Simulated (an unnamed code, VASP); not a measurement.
# CoSi2 in two plane-wave programs, part 2 of 2

Wanted: the spread between two codes on one cell, functional and k mesh. The cell is taken from a series of runs on this material, whose earlier steps may have relaxed, scaled, displaced or heated it; both programs get it as it stands.

VASP 6.6.1 and the unnamed code.

So far: Starting point; the unnamed code: zone-centre phonons, PBEsol.

### Step 3. VASP: zone-centre phonons, PBEsol

Level of this step: PBEsol, no spin polarisation; plane waves and PAW (Si, Co) (VASP).

The same cell, functional, mesh and smearing now go to VASP, with its own data sets.

Lines of VASP's logs that name or quote its potential files are left out.

INCAR reads:

```
SYSTEM = CoSi2
PREC = Accurate
ENCUT = 600
EDIFF = 1E-08
NELM = 120
ISMEAR = 1
SIGMA = 0.2
LREAL = .FALSE.
ALGO = Normal
GGA = PS
NBANDS = 14
LASPH = .TRUE.
LORBIT = 11
LWAVE = .FALSE.
LCHARG = .FALSE.
ISIF = 2
IBRION = 8
GGA_COMPAT = .FALSE.
KPAR = 2
```

POSCAR reads:

```
CoSi2
1.0
    0.0000000000      2.6170422427      2.7625260238
    2.6170422427      0.0000000000      2.7625260238
    2.6170422427      2.6170422427      0.0000000000
Si Co
2 1
Direct
    0.2500000000      0.2500000000      0.2500000000
    0.7500000000      0.7500000000      0.7500000000
    0.0000000000      0.0000000000      0.0000000000
```

KPOINTS reads:

```
Automatic mesh
0
Gamma
16 16 16
0 0 0
```

Potentials, in the order of the species: Si and Co (PBE family, release 64).

Launch:

```bash
$ mpirun -np 2 vasp_std
```

Numbers of over 12 decimals in the logs are rounded to 6 here.

The program printed:

```text
[banner, memory and clock lines left out]
running    2 mpi-ranks, on    1 nodes
 distrk:  each k-point on    1 cores,    2 groups
 distr:  one band on    1 cores,    1 groups

 POSCAR found type information on POSCAR SiCo
 POSCAR found :  2 types and       3 ions
|                                                                             |
|               ----> ADVICE to this user running VASP <----                  |
|                                                                             |
|     You enforced a specific xc type in the INCAR file but a different       |
|     [... a line on the potential file left out ...]
|     I HOPE YOU KNOW WHAT YOU ARE DOING!                                     |
|                                                                             |

 LDA part: xc-table for (Slater+PW92), standard interpolation
 POSCAR, INCAR and KPOINTS ok, starting setup
 FFT: planning ... GRIDC
 FFT: planning ... GRID_SOFT
 FFT: planning ... GRID
 WAVECAR not read
 entering main loop
       N       E                     dE             d eps       ncg     rms          rms(c)
DAV:   1     0.697471238252E+02    0.69747E+02   -0.76102E+03  9788   0.130E+03
DAV:   2    -0.184100335298E+02   -0.88157E+02   -0.80131E+02 10132   0.241E+02
DAV:   3    -0.225212036510E+02   -0.41112E+01   -0.40001E+01 12830   0.585E+01
DAV:   4    -0.226030685329E+02   -0.81865E-01   -0.81740E-01 11606   0.767E+00
DAV:   5    -0.226054751083E+02   -0.24066E-02   -0.24063E-02 13306   0.142E+00    0.153E+01
DAV:   6    -0.264108425307E+02   -0.38054E+01   -0.33206E+01 11150   0.124E+02    0.183E+01
DAV:   7    -0.209874315952E+02    0.54234E+01   -0.14384E+01 12456   0.972E+01    0.349E+00
DAV:   8    -0.209990788679E+02   -0.11647E-01   -0.10416E+00 12004   0.762E+00    0.197E+00
DAV:   9    -0.209588680097E+02    0.40211E-01   -0.10651E-01 12184   0.650E+00    0.476E-01
DAV:  10    -0.209583439549E+02    0.52405E-03   -0.76739E-03 14766   0.136E+00    0.126E-01
DAV:  11    -0.209581455603E+02    0.19839E-03   -0.76382E-04 13932   0.537E-01    0.434E-02
DAV:  12    -0.209581582613E+02   -0.12701E-04   -0.48442E-05 12034   0.588E-02    0.211E-02
DAV:  13    -0.209581557883E+02    0.24730E-05   -0.45337E-06 14718   0.302E-02    0.632E-03
DAV:  14    -0.209581557440E+02    0.44324E-07   -0.11622E-06 15430   0.154E-02    0.288E-03
DAV:  15    -0.209581558299E+02   -0.85934E-07   -0.14157E-07 14888   0.687E-03    0.795E-04
DAV:  16    -0.209581558494E+02   -0.19530E-07   -0.10591E-08  7406   0.126E-03    0.287E-04
DAV:  17    -0.209581558481E+02    0.13242E-08   -0.44777E-09  6566   0.593E-04
   1 F= -.20958156E+02 E0= -.20958292E+02  d E =0.409211E-03
 Linear response reoptimize wavefunctions to high precision
DAV:   1    -0.209581558498E+02   -0.17203E-08   -0.61681E-10  7448   0.344E-04
DAV:   2    -0.209581558499E+02   -0.31378E-10   -0.14283E-10  6104   0.108E-04
 Linear response DOF=           4
 Linear response progress:
  Degree of freedom:   1/  4
       N       E                     dE             d eps       ncg     rms          rms(c)
RMM:   1    -0.205140716712E-01   -0.20514E-01    0.31802E-02 77725   0.130E+00
RMM:   2    -0.179800401482E-01    0.25340E-02   -0.11706E-03 43268   0.573E-01    0.104E-01
RMM:   3    -0.181659216122E-01   -0.18588E-03   -0.52743E-04 50995   0.175E-01    0.544E-02
RMM:   4    -0.183776205328E-01   -0.21170E-03   -0.92938E-05 48084   0.734E-02    0.905E-03
RMM:   5    -0.183653510379E-01    0.12269E-04   -0.79444E-06 53158   0.216E-02    0.546E-03
RMM:   6    -0.183453807259E-01    0.19970E-04   -0.13206E-06 53214   0.809E-03    0.117E-03
RMM:   7    -0.183556599091E-01   -0.10279E-04   -0.18540E-07 49109   0.385E-03    0.686E-04
RMM:   8    -0.183570690568E-01   -0.14091E-05   -0.60906E-08 52762   0.175E-03    0.461E-04
RMM:   9    -0.183551538397E-01    0.19152E-05   -0.11966E-08 52148   0.685E-04    0.829E-05
RMM:  10    -0.183552003298E-01   -0.46490E-07   -0.26964E-09 55588   0.199E-04    0.208E-05
RMM:  11    -0.183552320013E-01   -0.31672E-07   -0.40317E-09 56732   0.632E-05    0.765E-06
RMM:  12    -0.183552261000E-01    0.59013E-08   -0.19279E-09 57248   0.236E-05    0.270E-06
 first order change of Fermi-energy  -0.11323E-04
 force on displaced ion       1 direction 1 :  -9.543   0.000  -0.000
 Linear response progress:
  Degree of freedom:   2/  4
       N       E                     dE             d eps       ncg     rms          rms(c)
RMM:   1    -0.206550405214E-01   -0.20655E-01    0.22193E-02 42185   0.130E+00
RMM:   2    -0.178102113816E-01    0.28448E-02   -0.97972E-04 24752   0.583E-01    0.945E-02
RMM:   3    -0.180114591335E-01   -0.20125E-03   -0.53136E-04 28781   0.176E-01    0.513E-02
RMM:   4    -0.182030804852E-01   -0.19162E-03   -0.85891E-05 26963   0.728E-02    0.840E-03
RMM:   5    -0.181909567669E-01    0.12124E-04   -0.71313E-06 29713   0.213E-02    0.562E-03
RMM:   6    -0.181709362678E-01    0.20020E-04   -0.13799E-06 25414   0.139E-02    0.493E-03
RMM:   7    -0.181694829113E-01    0.14534E-05   -0.66778E-07 24113   0.978E-03    0.741E-04
RMM:   8    -0.181773283141E-01   -0.78454E-05   -0.14332E-07 28965   0.279E-03    0.444E-04
RMM:   9    -0.181769466863E-01    0.38163E-06   -0.56903E-09 30988   0.954E-04    0.159E-04
RMM:  10    -0.181764744127E-01    0.47227E-06   -0.79240E-09 28172   0.458E-04    0.478E-05
RMM:  11    -0.181765150311E-01   -0.40618E-07    0.21714E-09 32057   0.160E-04    0.157E-05
RMM:  12    -0.181765036556E-01    0.11375E-07    0.80513E-10 31687   0.428E-05    0.540E-06
RMM:  13    -0.181764965484E-01    0.71072E-08    0.77720E-10 31668   0.197E-05    0.222E-06
 first order change of Fermi-energy  -0.12316E-03
 force on displaced ion       1 direction 3 :   0.000   0.000  -7.768
 Linear response progress:
  Degree of freedom:   3/  4
       N       E                     dE             d eps       ncg     rms          rms(c)
RMM:   1    -0.175603164129E+00   -0.17560E+00   -0.13164E-01 28378   0.266E+00
RMM:   2    -0.172295217635E+00    0.33079E-02   -0.29382E-03 24744   0.718E-01    0.191E-01
RMM:   3    -0.172232201049E+00    0.63017E-04   -0.53332E-04 27137   0.174E-01    0.112E-01
RMM:   4    -0.172849709924E+00   -0.61751E-03   -0.36104E-04 28779   0.134E-01    0.869E-03
RMM:   5    -0.172816506796E+00    0.33203E-04   -0.14838E-05 29097   0.338E-02    0.488E-03
RMM:   6    -0.172801003706E+00    0.15503E-04   -0.11074E-06 28473   0.101E-02    0.348E-03
RMM:   7    -0.172788251428E+00    0.12752E-04   -0.29231E-07 24843   0.681E-03    0.100E-03
RMM:   8    -0.172777149881E+00    0.11102E-04   -0.78616E-08 29963   0.198E-03    0.390E-04
RMM:   9    -0.172773523903E+00    0.36260E-05   -0.90107E-09 25195   0.105E-03    0.223E-04
RMM:  10    -0.172773121738E+00    0.40217E-06   -0.45909E-09 25982   0.543E-04    0.355E-05
RMM:  11    -0.172772958897E+00    0.16284E-06   -0.22474E-09 30490   0.185E-04    0.144E-05
RMM:  12    -0.172772980749E+00   -0.21852E-07   -0.19611E-09 31320   0.619E-05    0.643E-06
RMM:  13    -0.172772932893E+00    0.47855E-07   -0.17373E-09 31765   0.348E-05    0.114E-06
RMM:  14    -0.172772939955E+00   -0.70622E-08   -0.18130E-09 31551   0.223E-05    0.632E-07
 first order change of Fermi-energy   0.85932E-04
 force on displaced ion       3 direction 1 : -12.140   0.000   0.000
 Linear response progress:
  Degree of freedom:   4/  4
       N       E                     dE             d eps       ncg     rms          rms(c)
RMM:   1    -0.176102636950E+00   -0.17610E+00   -0.13581E-01 16006   0.268E+00
RMM:   2    -0.172119570592E+00    0.39831E-02   -0.31088E-03 13821   0.748E-01    0.194E-01
RMM:   3    -0.172035639304E+00    0.83931E-04   -0.62198E-04 15194   0.186E-01    0.113E-01
RMM:   4    -0.172594102858E+00   -0.55846E-03   -0.35014E-04 16139   0.130E-01    0.110E-02
RMM:   5    -0.172581897580E+00    0.12205E-04   -0.18033E-05 16246   0.354E-02    0.480E-03
RMM:   6    -0.172569620532E+00    0.12277E-04   -0.11907E-06 16555   0.865E-03    0.169E-03
RMM:   7    -0.172556133915E+00    0.13487E-04   -0.11197E-07 14749   0.377E-03    0.117E-03
RMM:   8    -0.172550744743E+00    0.53892E-05   -0.32934E-08 14075   0.220E-03    0.397E-04
RMM:   9    -0.172547468698E+00    0.32760E-05   -0.76111E-09 16480   0.748E-04    0.561E-05
RMM:  10    -0.172547290741E+00    0.17796E-06   -0.81408E-10 17609   0.180E-04    0.281E-05
RMM:  11    -0.172546963562E+00    0.32718E-06   -0.93279E-10 16626   0.763E-05    0.570E-06
RMM:  12    -0.172547030292E+00   -0.66729E-07   -0.78962E-10 17748   0.365E-05    0.243E-06
RMM:  13    -0.172547019445E+00    0.10847E-07   -0.80512E-10 18384   0.228E-05    0.576E-07
RMM:  14    -0.172547011317E+00    0.81283E-08   -0.78757E-10 15385   0.174E-05    0.354E-07
 first order change of Fermi-energy  -0.23739E-04
 force on displaced ion       3 direction 3 :   0.000   0.000 -12.034
 Linear response finished
```

Parts of OUTCAR (step 3):

```text
ion  position               nearest neighbor table
   1  0.250  0.250  0.250-   3 2.31   3 2.31   3 2.31   3 2.31   2 2.62   2 2.62   2 2.62   2 2.62
                             2 2.76   2 2.76
   2  0.750  0.750  0.750-   3 2.31   3 2.31   3 2.31   3 2.31   1 2.62   1 2.62   1 2.62   1 2.62
                             1 2.76   1 2.76
   3  0.000  0.000  0.000-   2 2.31   1 2.31   2 2.31   1 2.31   2 2.31   2 2.31   1 2.31   1 2.31

  LATTYP: Found a body centered tetragonal cell.
 ALAT       =     3.7010566329
 C/A-ratio  =     1.4928309928

 Subroutine GETGRP returns: Found 16 space group operations
 (whereof 16 operations were pure point group operations)

The static configuration has the point symmetry D_4h.

 Found    349 irreducible k-points:

   k-points           NKPTS =    349   k-points in BZ     NKDIM =    349   number of bands    NBANDS=     14

   dimension x,y,z NGX =    30 NGY =   30 NGZ =   30
   dimension x,y,z NGXF=    60 NGYF=   60 NGZF=   60

   ENCUT  =  600.0 eV  44.10 Ry    6.64 a.u.   7.60  7.60  7.39*2*pi/ulx,y,z

   NELECT =      17.0000    total number of electrons

 k-points in reciprocal lattice and weights: Automatic mesh
   0.00000000  0.00000000  0.00000000       0.000
   0.06250000  0.00000000  0.00000000       0.002
   0.12500000  0.00000000  0.00000000       0.002
   0.18750000  0.00000000  0.00000000       0.002
   0.25000000  0.00000000  0.00000000       0.002
   0.31250000  0.00000000  0.00000000       0.002
   0.37500000  0.00000000  0.00000000       0.002
   0.43750000  0.00000000  0.00000000       0.002
   0.50000000  0.00000000  0.00000000       0.001
[...]
-0.31250000  0.18750000  0.50000000       0.001
  -0.25000000  0.25000000  0.50000000       0.000

 average (electrostatic) potential at core
       1 -78.9810       2 -78.9810       3 -77.8971

  Total        0.0085751      0.0085751     -1.1439714      0.0000000     -0.0000000      0.0000000
  in kB        0.3630694      0.3630694    -48.4359590      0.0000000     -0.0000000      0.0000000
  external PRESSURE =     -15.9032734 kB  Pullay stress =       0.0000000 kB

  energy-cutoff  :      600.00
  volume of cell :       37.84
      direct lattice vectors                 reciprocal lattice vectors
     0.000000000  2.617042243  2.762526024    -0.191055380  0.191055380  0.180993770
     2.617042243  0.000000000  2.762526024     0.191055380 -0.191055380  0.180993770
     2.617042243  2.617042243  0.000000000     0.191055380  0.191055380 -0.180993770

 POSITION                                       TOTAL-FORCE (eV/Angst)
 -----------------------------------------------------------------------------------
      1.30852      1.30852      1.38126         0.000000      0.000000      0.000000
      3.92556      3.92556      4.14379        -0.000000     -0.000000     -0.000000
      0.00000      0.00000      0.00000        -0.000000      0.000000     -0.000000
 -----------------------------------------------------------------------------------
    total drift:                                0.000000     -0.000000     -0.000000

 Eigenvectors and eigenvalues of the dynamical matrix
 ----------------------------------------------------

   1 f  =   10.643318 THz    66.873942 2PiTHz  355.022890 cm-1    44.017209 meV
             X         Y         Z           dx          dy          dz
      1.308521  1.308521  1.381263    -0.551255   -0.442852   -0.000000
      3.925563  3.925563  4.143789     0.551255    0.442852    0.000000
      0.000000  0.000000  0.000000    -0.000000    0.000000    0.000000

   2 f  =   10.643318 THz    66.873942 2PiTHz  355.022890 cm-1    44.017209 meV
             X         Y         Z           dx          dy          dz
      1.308521  1.308521  1.381263    -0.442852    0.551255    0.000000
      3.925563  3.925563  4.143789     0.442852   -0.551255   -0.000000
      0.000000  0.000000  0.000000    -0.000000   -0.000000    0.000000

   3 f  =   10.156519 THz    63.815289 2PiTHz  338.784995 cm-1    42.003967 meV
             X         Y         Z           dx          dy          dz
      1.308521  1.308521  1.381263    -0.347111   -0.368093    0.000000
      3.925563  3.925563  4.143789    -0.347111   -0.368093   -0.000000
      0.000000  0.000000  0.000000     0.479287    0.508259    0.000000

   4 f  =   10.156519 THz    63.815289 2PiTHz  338.784995 cm-1    42.003967 meV
             X         Y         Z           dx          dy          dz
      1.308521  1.308521  1.381263    -0.368093    0.347111    0.000000
      3.925563  3.925563  4.143789    -0.368093    0.347111   -0.000000
      0.000000  0.000000  0.000000     0.508259   -0.479287    0.000000

   5 f  =   10.110257 THz    63.524618 2PiTHz  337.241871 cm-1    41.812644 meV
             X         Y         Z           dx          dy          dz
      1.308521  1.308521  1.381263     0.000000    0.000000    0.505840
      3.925563  3.925563  4.143789     0.000000    0.000000    0.505840
      0.000000  0.000000  0.000000     0.000000    0.000000   -0.698750

   6 f  =    9.104022 THz    57.202258 2PiTHz  303.677491 cm-1    37.651193 meV
             X         Y         Z           dx          dy          dz
      1.308521  1.308521  1.381263    -0.000000    0.000000   -0.707107
      3.925563  3.925563  4.143789    -0.000000   -0.000000    0.707107
      0.000000  0.000000  0.000000     0.000000    0.000000    0.000000

   7 f/i=    0.000464 THz     0.002915 2PiTHz    0.015476 cm-1     0.001919 meV
             X         Y         Z           dx          dy          dz
      1.308521  1.308521  1.381263     0.065831   -0.489579    0.000000
      3.925563  3.925563  4.143789     0.065831   -0.489579    0.000000
      0.000000  0.000000  0.000000     0.095352   -0.709129    0.000000

   8 f/i=    0.000464 THz     0.002915 2PiTHz    0.015476 cm-1     0.001919 meV
             X         Y         Z           dx          dy          dz
      1.308521  1.308521  1.381263     0.489579    0.065831    0.000000
      3.925563  3.925563  4.143789     0.489579    0.065831   -0.000000
      0.000000  0.000000  0.000000     0.709129    0.095352    0.000000

   9 f/i=    0.002567 THz     0.016130 2PiTHz    0.085634 cm-1     0.010617 meV
             X         Y         Z           dx          dy          dz
      1.308521  1.308521  1.381263     0.000000    0.000000   -0.494091
      3.925563  3.925563  4.143789     0.000000    0.000000   -0.494091
      0.000000  0.000000  0.000000     0.000000    0.000000   -0.715366

 ELASTIC MODULI CONTR FROM IONIC RELAXATION (kBar)
 Direction    XX          YY          ZZ          XY          YZ          ZX
 --------------------------------------------------------------------------------
 XX           0.0000      0.0000      0.0000      0.0000      0.0000      0.0000
 YY           0.0000      0.0000      0.0000      0.0000      0.0000      0.0000
 ZZ           0.0000      0.0000      0.0000      0.0000      0.0000      0.0000
 XY           0.0000      0.0000      0.0000   -795.3337      0.0000     -0.0000
 YZ           0.0000      0.0000      0.0000      0.0000   -474.3306      0.0000
 ZX           0.0000      0.0000      0.0000     -0.0000      0.0000   -455.9182
 --------------------------------------------------------------------------------
```

### Step 4. Differences

Known differences besides the potentials themselves: the data sets hold 25 valence electrons in the unnamed code (on its PAW soft_1 files) and 17 in VASP; the cutoff is 420 eV in the unnamed code and 600 eV in VASP; the unnamed code makes its cores anew for this functional, VASP keeps those of its PBE data sets. Total energies have different zeros and are not compared.

Both answers:

```csv
quantity,unnamed code,VASP,difference
optical mode 1 (cm⁻¹),303.2,303.7,-0.16 %
optical mode 2 (cm⁻¹),334.7,337.2,-0.76 %
optical mode 3 to 4 (cm⁻¹),336.9,338.8,-0.57 %
optical mode 5 to 6 (cm⁻¹),354.3,355.0,-0.21 %
```

Modes are paired by rising frequency, not by their patterns, so a pair may set unlike modes beside each other; they are those without the splitting of longitudinal modes.

### Step 5. What came out

```json
{"r.m.s. difference of the optical zone-centre modes, each program's sorted by frequency (zone-centre phonons, PBEsol)": "1.6 cm⁻¹", "difference in optical mode 2 (zone-centre phonons, PBEsol)": "-0.8 %"}
```

**Reading.** The r.m.s. difference of the optical zone-centre modes, each program's sorted by frequency is 1.6 cm⁻¹ (zone-centre phonons, PBEsol). The data sets hold unlike numbers of valence electrons (25 in the unnamed code and 17 in VASP), so part of the differences may come from the potentials. Among the rows given in per cent, the largest difference of the zone-centre phonons, PBEsol pair is in optical mode 2, -0.8 %. How closely two codes agree says nothing of how well the functional describes the real material.

[Lines on the potential files, build, host, timing and source positions are cut from VASP's logs without a mark.]

[Logs are printed without paths, hosts, clocks, repeated set-up lines and the standing remarks that a program may print on its own settings, such as how far it seeks lower states.]

[Hosts, paths, dates, database ids (printed as entryN), source tags and the programs' standing remarks are cut or masked in the printed files.]

[VASP runs that did not converge can be left out without a line of their own.]
